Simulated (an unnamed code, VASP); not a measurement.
## MoS2 in two plane-wave programs

Aim: how closely do two programs agree when they are given the same cell, functional and k mesh? The structure shown is the end of the unnamed-code relaxation below.

Program: the unnamed code. Level of theory: plane waves, with VASP 6.6.1 beside it; PBE with D3(BJ). Results are calculated unless marked as measured.

## 1. Set-up

Symmetry: R3m, No. 160, trigonal system. Conventional cell: a = 3.059 Å, b = 3.059 Å, c = 18.289 Å, α = 90.00°, β = 90.00°, γ = 120.00°. Nearest to Mo lie 6 S at 2.38 Å. S has 3 Mo at 2.38 Å nearest. Nearest to S lie 3 Mo at 2.38 Å. Farther neighbours and most contacts between anions are not listed.

## 2. The unnamed code: relaxation, PBE with D3(BJ)

The unnamed code runs on its PAW soft_1 files.

This run makes the geometry at which the two programs are then compared.

input.yaml

```yaml
crystal:
  lattice:
    - [3.05853125, 0.0, 0.0]
    - [-1.529265625, 2.6487657608, 0.0]
    - [0.0, 0.0, 18.314769794]
  atoms:
    - { symbol: Mo, position: [0.0, 0.0, 0.9999832] }
    - { symbol: Mo, position: [0.6666667, 0.3333333, 0.3333165] }
    - { symbol: Mo, position: [0.3333333, 0.6666667, 0.6666499] }
    - { symbol: S, position: [0.0, 0.0, 0.2464551] }
    - { symbol: S, position: [0.0, 0.0, 0.4202617] }
    - { symbol: S, position: [0.6666667, 0.3333333, 0.5797885] }
    - { symbol: S, position: [0.6666667, 0.3333333, 0.753595] }
    - { symbol: S, position: [0.3333333, 0.6666667, 0.9131218] }
    - { symbol: S, position: [0.3333333, 0.6666667, 0.0869283] }
kpoints:
  mp_grid: { grid: [10, 10, 2] }
scf:
  occupations: { method: fermi_dirac, width: 0.02 }
hamiltonian:
  xc: pbe
  pseudopotentials: { kind: paw, paw: { folder: soft_1 } }
  dispersion: d3bj
basis:
  ecutwfc: 600
output:
  forces: true
  stress: true
  write_density: true
  write_potential: true
  elf: true
  volumetric_format: npy
relax:
  f_tol: 0.005
  max_steps: 70
  cell: { stress_tol: 0.02, p_target: 0, fix: [a, b, alpha, beta, gamma] }
```

The run is started by

```bash
dft run input.yaml --threads 4 --pin off --max-ram 10240MiB --backend cpu --events-out ev --progress --plain --runs-dir out
```

Numbers of over 12 decimals in the logs are rounded to 6 here.

Log:

```text
Warning: the atoms were moved onto the symmetric positions of the space group found under crystal.symmetry.tolerance 1.0e-5 (fractional; no operation is sought that the atoms, as they stand in a round, miss by more than twice it, and no atom is moved by as much as it), and the run uses the moved positions. Before a round's move an operation carried an atom to 1.27e-6 Å from where it should land, the largest such dist [...]
Engine: dft, aarch64-unknown-linux-gnu
Pseudopotentials: kind: paw
Pseudopotential: Mo, paw, valence charge 14, recommended cutoff 420 eV (normal), soft_1/Mo.paw
Pseudopotential: S, paw, valence charge 6, recommended cutoff 420 eV (normal), soft_1/S.paw
Functional definition: PBE
  parameter kappa = 0.804
  parameter beta = 0.066725
  exchange = pbe_x(kappa = kappa, mu = beta*pi^2/3)
  correlation = pbe_c(beta = beta)
Crystal: 9 atoms, lattice volume = 148.374 Å³
Basis set: ecut = 600 eV, 4837 PW (Γ), exchange–correlation on 50×50×300 points (8 copies of the dense FFT grid, shifted against one another)
Bands: 48, of which v1, the nominal top of the filled ones, is band 39 counted from 1 (38 counted from 0)
Symmetry: 18 space group operations
Space group: R3m (ITA 160), of the structure as read, at distance tolerance 5.3e-5 Å
k-points: 28 of 200 (time reversal used)
Non-local potential: Mo, projectors of the file, l = 0: 3, l = 1: 2, l = 2: 2, l = 3: 1
Non-local potential: S, projectors of the file, l = 0: 2, l = 1: 2, l = 2: 1
PAW form: soft (Blöchl's): semilocal exchange-correlation on the pseudo side does not see the compensation charge
PAW one-centre angular grid: Mo, 590 points (default); XC on 64 Gauss nodes
PAW one-centre angular grid: S, 110 points (default); XC on 64 Gauss nodes
Initial density: superposition of atomic densities (chi_scale 0.1, normalization cell, long waves kept (reshape's long-wave potential 0.08 eV rms))
Initial wavefunctions: pseudopotential atomic-orbital guess
Functional: x = pbe(κ = 0.804, μ = 0.219515), c = pbe(β = 0.066725)
SCF iter   1: F=—  HF=-20294.390537 eV  |F-HF|=—  |Δ(HF+E_count)|=         —  Δρ=5.99e-2  dr2=7.40e0  ethr=3.10e-3  ⟨swp⟩=9.7  Hψ=6742  notcnv=0
[...]
SCF 3 converged in 6 iterations: F = -20292.001503 eV  dr2 = 1.66e-9
relax step   3: F+E_penalty+E_count = -20292.00150307 eV  Δ(F+E_penalty+E_count) = -9.050e-4 eV  max|allowed force component| = 2.634e-4 eV/Å  Δτ_max = 0.0085 Å  P = +6.260 GPa  Ω = 148.165 Å³  energy of the carried Pulay correction = +3.703e-6 eV  fix = [a, b, alpha, beta, gamma]  reactions: a +9.386, b +9.386 GPa  (6 SCF iters, dr2 threshold 1.98e-7 eV, accepted)
Initial wavefunctions: pseudopotential atomic-orbital guess (no wavefunctions were taken with the density)
iter 1 solved again at ethr=8.65e-7 eV; its pass at ethr=3.10e-3 eV (dr2=6.75e-4 eV) is discarded
SCF iter   1: F=—  HF=-20292.001437 eV  |F-HF|=—  |Δ(HF+E_count)|=         —  Δρ=2.05e-6  dr2=4.87e-9  ethr=8.65e-7  ⟨swp⟩=3.8  Hψ=10246  notcnv=0
eigensolver tolerance schedule: the retry pair's looser diagonalisation over-reported the residual by 138616.49 of it (diagonalisation noise at an unbounded share of the residual, at the tolerance the schedule requests for it); recorded, not acted on — ethr = c·dr2/N_el stays at c = 1.0e-1
preconditioner: auto → Resta (q_TF=auto, 2.452 Å⁻¹)  ε∞=8.8  [insulator: Δε(μ)=0.907 eV  Ē_g=8.051 eV  σ=0.020 eV  W_gap=1.00  n_scr=32 (ndim 8)  ℏωp=22.4 eV  f_vac=0.006  D(μ)=0.00/eV (n_scr^D=0)  ε∞_Penn≈8.8]
SCF iter   2: F=—  HF=-20292.001499 eV  |F-HF|=—  |Δ(HF+E_count)|=   6.23e-5  Δρ=1.32e-6  dr2=2.22e-9  ethr=6.24e-12  ⟨swp⟩=4.9  Hψ=4617  notcnv=0
SCF iter   3: F=—  HF=-20292.001499 eV  |F-HF|=—  |Δ(HF+E_count)|=  5.49e-10  Δρ=9.37e-7  dr2=1.11e-9  ethr=2.84e-12  ⟨swp⟩=1.4  Hψ=1356  notcnv=0
SCF iter   4: F=—  HF=-20292.001499 eV  |F-HF|=—  |Δ(HF+E_count)|=   1.63e-9  Δρ=5.16e-7  dr2=5.17e-10  ethr=1.42e-12  ⟨swp⟩=3.6  Hψ=3161  notcnv=0
SCF iter   5: F=—  HF=-20292.001499 eV  |F-HF|=—  |Δ(HF+E_count)|=  9.46e-11  Δρ=3.52e-7  dr2=1.90e-10  ethr=1.00e-12  ⟨swp⟩=1.0  Hψ=1344  notcnv=0
SCF iter   6: F=—  HF=-20292.001499 eV  |F-HF|=—  |Δ(HF+E_count)|=  2.91e-11  Δρ=2.06e-7  dr2=6.03e-11  ethr=1.00e-12  ⟨swp⟩=1.0  Hψ=1344  notcnv=0
iter 7 did not close the SCF: its close was put off for the readings that it lacked (scf_convergence_deferred on its scf_iter line)
SCF iter   7: F=-20292.001499 eV  HF=-20292.001499 eV  |F-HF|=3.64e-12  |Δ(HF+E_count)|=  2.18e-11  Δρ=8.70e-8  dr2=1.06e-11  ethr=1.00e-12  ⟨swp⟩=1.0  Hψ=1344  notcnv=0
iter 8 did not close the SCF: its close was put off for the readings that it lacked (scf_convergence_deferred on its scf_iter line)
SCF iter   8: F=-20292.001499 eV  HF=-20292.001499 eV  |F-HF|=0.00e0  |Δ(HF+E_count)|=    0.00e0  Δρ=1.83e-8  dr2=5.63e-13  ethr=1.00e-12  ⟨swp⟩=1.0  Hψ=1344  notcnv=0
iter 9 did not close the SCF: its close was put off for the readings that it lacked (scf_convergence_deferred on its scf_iter line)
SCF iter   9: F=-20292.001499 eV  HF=-20292.001499 eV  |F-HF|=7.28e-12  |Δ(HF+E_count)|=  7.28e-12  Δρ=4.10e-9  dr2=1.50e-14  ethr=1.00e-12  ⟨swp⟩=1.0  Hψ=1344  notcnv=0
iter 10 did not close the SCF: its close was put off for the readings that it lacked (scf_convergence_deferred on its scf_iter line)
SCF iter  10: F=-20292.001499 eV  HF=-20292.001499 eV  |F-HF|=3.64e-12  |Δ(HF+E_count)|=  7.28e-12  Δρ=2.47e-9  dr2=1.16e-14  ethr=1.00e-12  ⟨swp⟩=1.0  Hψ=1344  notcnv=0
SCF iter  11: F=-20292.001499 eV  HF=-20292.001499 eV  |F-HF|=3.64e-12  |Δ(HF+E_count)|=  7.28e-12  Δρ=1.42e-9  dr2=2.19e-15  ethr=1.00e-12  ⟨swp⟩=4.1  Hψ=4544  notcnv=0
SCF 4 converged in 11 iterations: F = -20292.001499 eV  dr2 = 2.19e-15
relax step   4: F+E_penalty+E_count = -20292.00149905 eV  Δ(F+E_penalty+E_count) = +4.019e-6 eV  max|allowed force component| = 2.629e-4 eV/Å  Δτ_max = 0.0000 Å  P = +6.260 GPa  Ω = 148.165 Å³  fix = [a, b, alpha, beta, gamma]  reactions: a +9.385, b +9.385 GPa  stress off target by 9.79e-3 GPa on what of the cell is left free  SCF on the basis re-selected at this cell (its energy is not comparable with the rows above)  (11 SCF iters)
basis re-selected at this cell: Δ(F+E_penalty+E_count) = +4.019e-6 eV, ΔP = +0.000 GPa vs the last step (what re-selecting the basis moved, of the pressure what is left beyond the Pulay correction that the steps carried, after the strain that the cell walked since its last selection, with what the two solves' SCF thresholds leave and, on support functions, any second-order correction that the steps lacked; it is no m [...]
SCF converged after 11 iterations
Free energy (F): -20292.001499 eV
Harris-Foulkes:  -20292.001499 eV  (|F-HF|=3.64e-12)
Internal energy: -20292.001499 eV  (E = F + TS)
E sigma→0 (E₀):  -20292.001499 eV
Fermi energy:    12.495482 eV
--- Per-component energies (eV) ---
  E_band       = -368.940483
  E_kinetic    = 1916.789823
  E_local      = -5588.772566  (includes V_loc(G=0)·N_el)
  E_nonlocal   = 651.590970
  E_hartree    = 2176.281404
  E_xc         = -1068.634600
  E_vxc        = -1164.430090  (∫ρ·V_xc dr)
  E_paw        = -13286.672060  (= ΣΔE_a)
  E_vpaw       = -536.681461  (= ΣTr[D̂ρ^β])
  E_aug_tail   = 0.000034  (compensation charges beyond the density's cutoff)
  E_ewald      = -5088.437580
  E_disp       = -4.146926  (pairwise vdW)
  E_smearing   = -0.000000  (= −TS)
  E_closure    = 0.000000  (closes the sum)
  Σ components = -20292.001499   (vs F -20292.001499, Δ=0.00e0)
--- Forces (eV/Å), atoms counted from 1 ---
  atom   1  Mo     0.00000000     0.00000000    -0.00024858
  atom   2  Mo     0.00000000     0.00000000    -0.00024858
  atom   3  Mo    -0.00000000     0.00000000    -0.00024858
  atom   4  S      0.00000000    -0.00000000    -0.00001428
  atom   5  S     -0.00000000    -0.00000000     0.00026287
  atom   6  S      0.00000000    -0.00000000    -0.00001428
  atom   7  S      0.00000000    -0.00000000     0.00026287
  atom   8  S      0.00000000    -0.00000000    -0.00001428
  atom   9  S      0.00000000    -0.00000000     0.00026287
  max |Σ_I F_I| component: 2.79e-9 eV/Å
--- Stress (GPa, compression-positive) ---
        9.385463       0.000000      -0.000000
        0.000000       9.385463       0.000000
        0.000000       0.000000       0.009791
  P = ⅓ Tr σ = 6.2602 GPa (62.602 kbar)
--- Band table (eV; the first three rows and the last of 28) ---
  k-point 0: bands = [... 35 lower, 10.5596, 10.8888, 11.9190, 11.9190, 14.5699, 14.5699, 14.6346, 14.6346, ... 5 higher]
  k-point 1: bands = [... 35 lower, 10.3716, 11.4845, 11.4845, 12.0598, 14.5885, 14.5885, 14.5885, 14.5885, ... 5 higher]
  k-point 2: bands = [... 35 lower, 10.6130, 11.1905, 11.7301, 11.7337, 14.3033, 14.3615, 14.4519, 14.4928, ... 5 higher]
  k-point 27: bands = [... 35 lower, 9.3719, 11.4798, 11.4798, 11.4963, 13.7510, 13.7510, 13.9124, 14.3653, ... 5 higher]
--- Relaxed structure (3 steps of the walk, 3 accepted, 1 SCFs on fresh bases) ---
  F+E_penalty+E_count = -20292.00149905 eV   max|allowed force component| = 2.629e-4 eV/Å   (the final SCF, on the basis selected at the relaxed cell)
  cell:  # Å, volume = 148.1647 Å³
    - [3.058531, 0, 0]
    - [-1.529266, 2.648766, 0]
    - [0, 0, 18.288923]
  atoms:
    - { symbol: Mo, position: [0, 0, 0.999983] }
    - { symbol: Mo, position: [0.666667, 0.333333, 0.333316] }
    - { symbol: Mo, position: [0.333333, 0.666667, 0.666649] }
    - { symbol: S, position: [0, 0, 0.246027] }
    - { symbol: S, position: [0, 0, 0.420690] }
    - { symbol: S, position: [0.666667, 0.333333, 0.579361] }
    - { symbol: S, position: [0.666667, 0.333333, 0.754023] }
    - { symbol: S, position: [0.333333, 0.666667, 0.912694] }
    - { symbol: S, position: [0.333333, 0.666667, 0.087357] }
```

Together with a second run for the bands (not shown), it took 50 s on 4 threads of Arm Neoverse V2, shared host.

The column dr2 measures how far the density is from self-consistency, as an energy; F and HF (Harris–Foulkes) agree once it is small.

## 3. VASP: single point, PBE with D3(BJ), pair 1

The same cell, functional, mesh and smearing now go to VASP, with its own data sets.

Lines of VASP's logs that name or quote its potential files are left out.

INCAR

```
SYSTEM = MoS2
PREC = Accurate
ENCUT = 500
EDIFF = 1E-06
NELM = 120
ISMEAR = -1
SIGMA = 0.02
LREAL = .FALSE.
ALGO = Normal
GGA = PE
IVDW = 12
NBANDS = 48
LASPH = .TRUE.
LORBIT = 11
LWAVE = .FALSE.
LCHARG = .FALSE.
ISIF = 2
GGA_COMPAT = .FALSE.
EFERMI = MIDGAP
KPAR = 2
```

POSCAR

```
MoS2
1.0
    3.0585312500      0.0000000000      0.0000000000
   -1.5292656250      2.6487657608      0.0000000000
    0.0000000000      0.0000000000     18.2889228176
Mo S
3 6
Direct
    0.0000000000      0.0000000000      0.9999825681
    0.6666666667      0.3333333333      0.3333159014
    0.3333333333      0.6666666667      0.6666492347
    0.0000000000      0.0000000000      0.2460272761
    0.0000000000      0.0000000000      0.4206901559
    0.6666666667      0.3333333333      0.5793606094
    0.6666666667      0.3333333333      0.7540234892
    0.3333333333      0.6666666667      0.9126939427
    0.3333333333      0.6666666667      0.0873568225
```

KPOINTS

```
Automatic mesh
0
Gamma
10 10 2
0 0 0
```

PAW data sets: Mo_sv and S (PBE family, release 64).

The run is started by

```bash
mpirun -np 2 vasp_std
```

Log:

```text
[banner, memory and clock lines left out]
running    2 mpi-ranks, on    1 nodes
 distrk:  each k-point on    1 cores,    2 groups
 distr:  one band on    1 cores,    1 groups

 POSCAR found type information on POSCAR MoS
 POSCAR found :  2 types and       9 ions
 LDA part: xc-table for (Slater+PW92), standard interpolation
 POSCAR, INCAR and KPOINTS ok, starting setup
 FFT: planning ... GRIDC
 FFT: planning ... GRID_SOFT
 FFT: planning ... GRID
 WAVECAR not read
 entering main loop
       N       E                     dE             d eps       ncg     rms          rms(c)
DAV:   1     0.691831041332E+03    0.69183E+03   -0.41712E+04  2912   0.151E+03
DAV:   2    -0.273739765028E+02   -0.71921E+03   -0.69412E+03  3296   0.401E+02
DAV:   3    -0.678272525794E+02   -0.40453E+02   -0.39822E+02  3368   0.841E+01
DAV:   4    -0.687785147460E+02   -0.95126E+00   -0.94639E+00  3328   0.128E+01
DAV:   5    -0.688019680249E+02   -0.23453E-01   -0.23439E-01  3368   0.192E+00    0.462E+01
DAV:   6    -0.658348637978E+02    0.29671E+01   -0.22801E+01  2992   0.228E+01    0.171E+01
DAV:   7    -0.655198353922E+02    0.31503E+00   -0.11700E+01  3000   0.155E+01    0.109E+01
DAV:   8    -0.648427476626E+02    0.67709E+00   -0.26590E+00  3096   0.792E+00    0.409E+00
DAV:   9    -0.648797907428E+02   -0.37043E-01   -0.29652E-01  3488   0.211E+00    0.211E+00
DAV:  10    -0.648526627739E+02    0.27128E-01   -0.12033E-01  3096   0.172E+00    0.449E-01
DAV:  11    -0.648536094152E+02   -0.94664E-03   -0.78781E-03  3208   0.388E-01    0.291E-01
DAV:  12    -0.648534369192E+02    0.17250E-03   -0.67348E-04  3176   0.108E-01    0.161E-01
DAV:  13    -0.648533811914E+02    0.55728E-04   -0.28524E-04  3408   0.766E-02    0.945E-02
DAV:  14    -0.648533892784E+02   -0.80870E-05   -0.15414E-05  2944   0.179E-02    0.507E-02
DAV:  15    -0.648533888574E+02    0.42099E-06   -0.55715E-06  3088   0.115E-02
   1 F= -.68999352E+02 E0= -.68999352E+02  d E =-.311861E-11
```

Hardware: 2 MPI ranks of Intel Xeon Platinum 8375C at 2.90GHz (Ice Lake), shared host.

OUTCAR, selected parts (step 3):

```text
ion  position               nearest neighbor table
   1  0.000  0.000  1.000-   8 2.38   8 2.38   8 2.38   9 2.38   9 2.38   9 2.38
   2  0.667  0.333  0.333-   4 2.38   4 2.38   4 2.38   5 2.38   5 2.38   5 2.38
   3  0.333  0.667  0.667-   6 2.38   6 2.38   6 2.38   7 2.38   7 2.38   7 2.38
   4  0.000  0.000  0.246-   2 2.38   2 2.38   2 2.38
   5  0.000  0.000  0.421-   2 2.38   2 2.38   2 2.38
   6  0.667  0.333  0.579-   3 2.38   3 2.38   3 2.38
   7  0.667  0.333  0.754-   3 2.38   3 2.38   3 2.38
   8  0.333  0.667  0.913-   1 2.38   1 2.38   1 2.38
   9  0.333  0.667  0.087-   1 2.38   1 2.38   1 2.38

  LATTYP: Found a hexagonal cell.
 ALAT       =     3.0585312500
 C/A-ratio  =     5.9796422932

 Subroutine GETGRP returns: Found  6 space group operations
 (whereof  6 operations were pure point group operations)

The static configuration has the point symmetry C_3v.

 Found     28 irreducible k-points:

   k-points           NKPTS =     28   k-points in BZ     NKDIM =     28   number of bands    NBANDS=     48

   dimension x,y,z NGX =    24 NGY =   24 NGZ =  140
   dimension x,y,z NGXF=    48 NGYF=   48 NGZF=  280

   ENCUT  =  500.0 eV  36.75 Ry    6.06 a.u.   5.58  5.58 33.34*2*pi/ulx,y,z

   NELECT =      78.0000    total number of electrons

 k-points in reciprocal lattice and weights: Automatic mesh
   0.00000000  0.00000000  0.00000000       0.005
   0.10000000  0.00000000  0.00000000       0.030
   0.20000000  0.00000000  0.00000000       0.030
   0.30000000  0.00000000  0.00000000       0.030
   0.40000000  0.00000000  0.00000000       0.030
   0.50000000  0.00000000  0.00000000       0.015
   0.10000000  0.10000000  0.00000000       0.030
   0.20000000  0.10000000  0.00000000       0.060
   0.30000000  0.10000000  0.00000000       0.060
[...]
0.40000000  0.20000000  0.50000000       0.030
   0.30000000  0.30000000  0.50000000       0.030

 average (electrostatic) potential at core
       1 -73.5478       2 -73.5478       3 -73.5478       4 -83.4622       5 -83.4654
       6 -83.4622       7 -83.4654       8 -83.4622       9 -83.4654

 E-fermi :   8.8243

 k-point     1 :       0.0000    0.0000    0.0000
  band No.  band energies     occupation
    ...
     35       6.6806      2.00000
     36       6.8743      2.00000
     37       7.1918      2.00000
     38       8.2222      2.00000
     39       8.2222      2.00000
     40      10.8851      0.00000
     41      10.8851      0.00000
     42      10.9493      0.00000
     43      10.9494      0.00000
     44      10.9495      0.00000
    ...

 k-point     2 :       0.1000    0.0000    0.0000
  band No.  band energies     occupation
    ...
     35       6.6782      2.00000
     36       6.9275      2.00000
     37       7.4924      2.00000
     38       8.0327      2.00000
     39       8.0362      2.00000
     40      10.6182      0.00000
     41      10.6763      0.00000
     42      10.7705      0.00000
     43      10.8090      0.00000
     44      10.8140      0.00000
    ...

 k-point     3 :       0.2000    0.0000    0.0000
  band No.  band energies     occupation
    ...
     35       6.4413      2.00000
     36       6.9034      2.00000
     37       7.1670      2.00000
     38       7.3662      2.00000
     39       7.4099      2.00000
     40       9.7762      0.00000
     41      10.2439      0.00000
     42      10.3590      0.00000
     43      10.4259      0.00000
     44      10.6035      0.00000
    ...

 Edisp (eV)   -4.14596

  Total       8.55951     8.55951    -0.20031     0.00000     0.00000    -0.00000
  in kB      92.55819    92.55819    -2.16601     0.00000     0.00000    -0.00000
  external pressure =       60.98 kB  Pullay stress =        0.00 kB

  energy-cutoff  :      500.00
  volume of cell :      148.16
      direct lattice vectors                 reciprocal lattice vectors
     3.058531250  0.000000000  0.000000000     0.326954318  0.188767164  0.000000000
    -1.529265625  2.648765761  0.000000000     0.000000000  0.377534327  0.000000000
     0.000000000  0.000000000 18.288922818     0.000000000  0.000000000  0.054677906

 POSITION                                       TOTAL-FORCE (eV/Angst)
 -----------------------------------------------------------------------------------
      0.00000      0.00000     18.28860        -0.000000      0.000000      0.000203
      1.52927      0.88292      6.09599        -0.000000      0.000000      0.000203
     -0.00000      1.76584     12.19230        -0.000000      0.000000      0.000203
      0.00000      0.00000      4.49957         0.000000     -0.000000      0.014516
      0.00000      0.00000      7.69397        -0.000000     -0.000000     -0.014718
      1.52927      0.88292     10.59588         0.000000     -0.000000      0.014516
      1.52927      0.88292     13.79028        -0.000000     -0.000000     -0.014718
     -0.00000      1.76584     16.69219         0.000000     -0.000000      0.014516
     -0.00000      1.76584      1.59766        -0.000000      0.000000     -0.014718
 -----------------------------------------------------------------------------------
    total drift:                               -0.000000      0.000000     -0.000064

  FREE ENERGIE OF THE ION-ELECTRON SYSTEM (eV)
  ---------------------------------------------------
  free  energy   TOTEN  =       -68.9993522587 eV

  energy  without entropy=      -68.9993522587  energy(sigma->0) =      -68.99935226

 total charge
# of ion       s       p       d       tot
------------------------------------------
    1        2.304   6.244   4.030  12.578
    2        2.304   6.244   4.030  12.578
    3        2.304   6.244   4.030  12.578
    4        1.368   2.354   0.000   3.722
    5        1.369   2.353   0.000   3.722
    6        1.368   2.354   0.000   3.722
    7        1.369   2.353   0.000   3.722
    8        1.368   2.354   0.000   3.722
    9        1.369   2.353   0.000   3.722
--------------------------------------------------
tot         15.123  32.851  12.090  60.064

[... 3 further parts left out ...]
```

This run has no spin polarisation, so a moment on Mo, if there is one, isn't seen. The gap is read on the k-mesh alone, so it is an upper bound where the band edges lie off the mesh.

## 4. Side by side

Known differences besides the potentials themselves: the cutoff is 600 eV in the unnamed code and 500 eV in VASP; the unnamed code's pressure holds a Pulay correction, VASP's none. Total energies have different zeros and are not compared.

Compared:

```tsv
quantity	unnamed code	VASP	difference
pressure (GPa)	6.26	6.10	+0.16
gap on the k mesh (eV)	0.907	0.924	-0.017
```

The largest component of a force difference here is 15 meV/Å. A gap on the mesh is an upper bound, since the band edges may lie between its points.

(Part 1 of 2 ends here.)

[Lines on the potential files, build, host, timing and source positions are cut from VASP's logs without a mark.]

[Logs are printed without paths, hosts, clocks, repeated set-up lines and the standing remarks that a program may print on its own settings, such as how far it seeks lower states.]

[Hosts, paths, dates, database ids (printed as entryN), source tags and the programs' standing remarks are cut or masked in the printed files.]

[VASP runs that did not converge can be left out without a line of their own.]
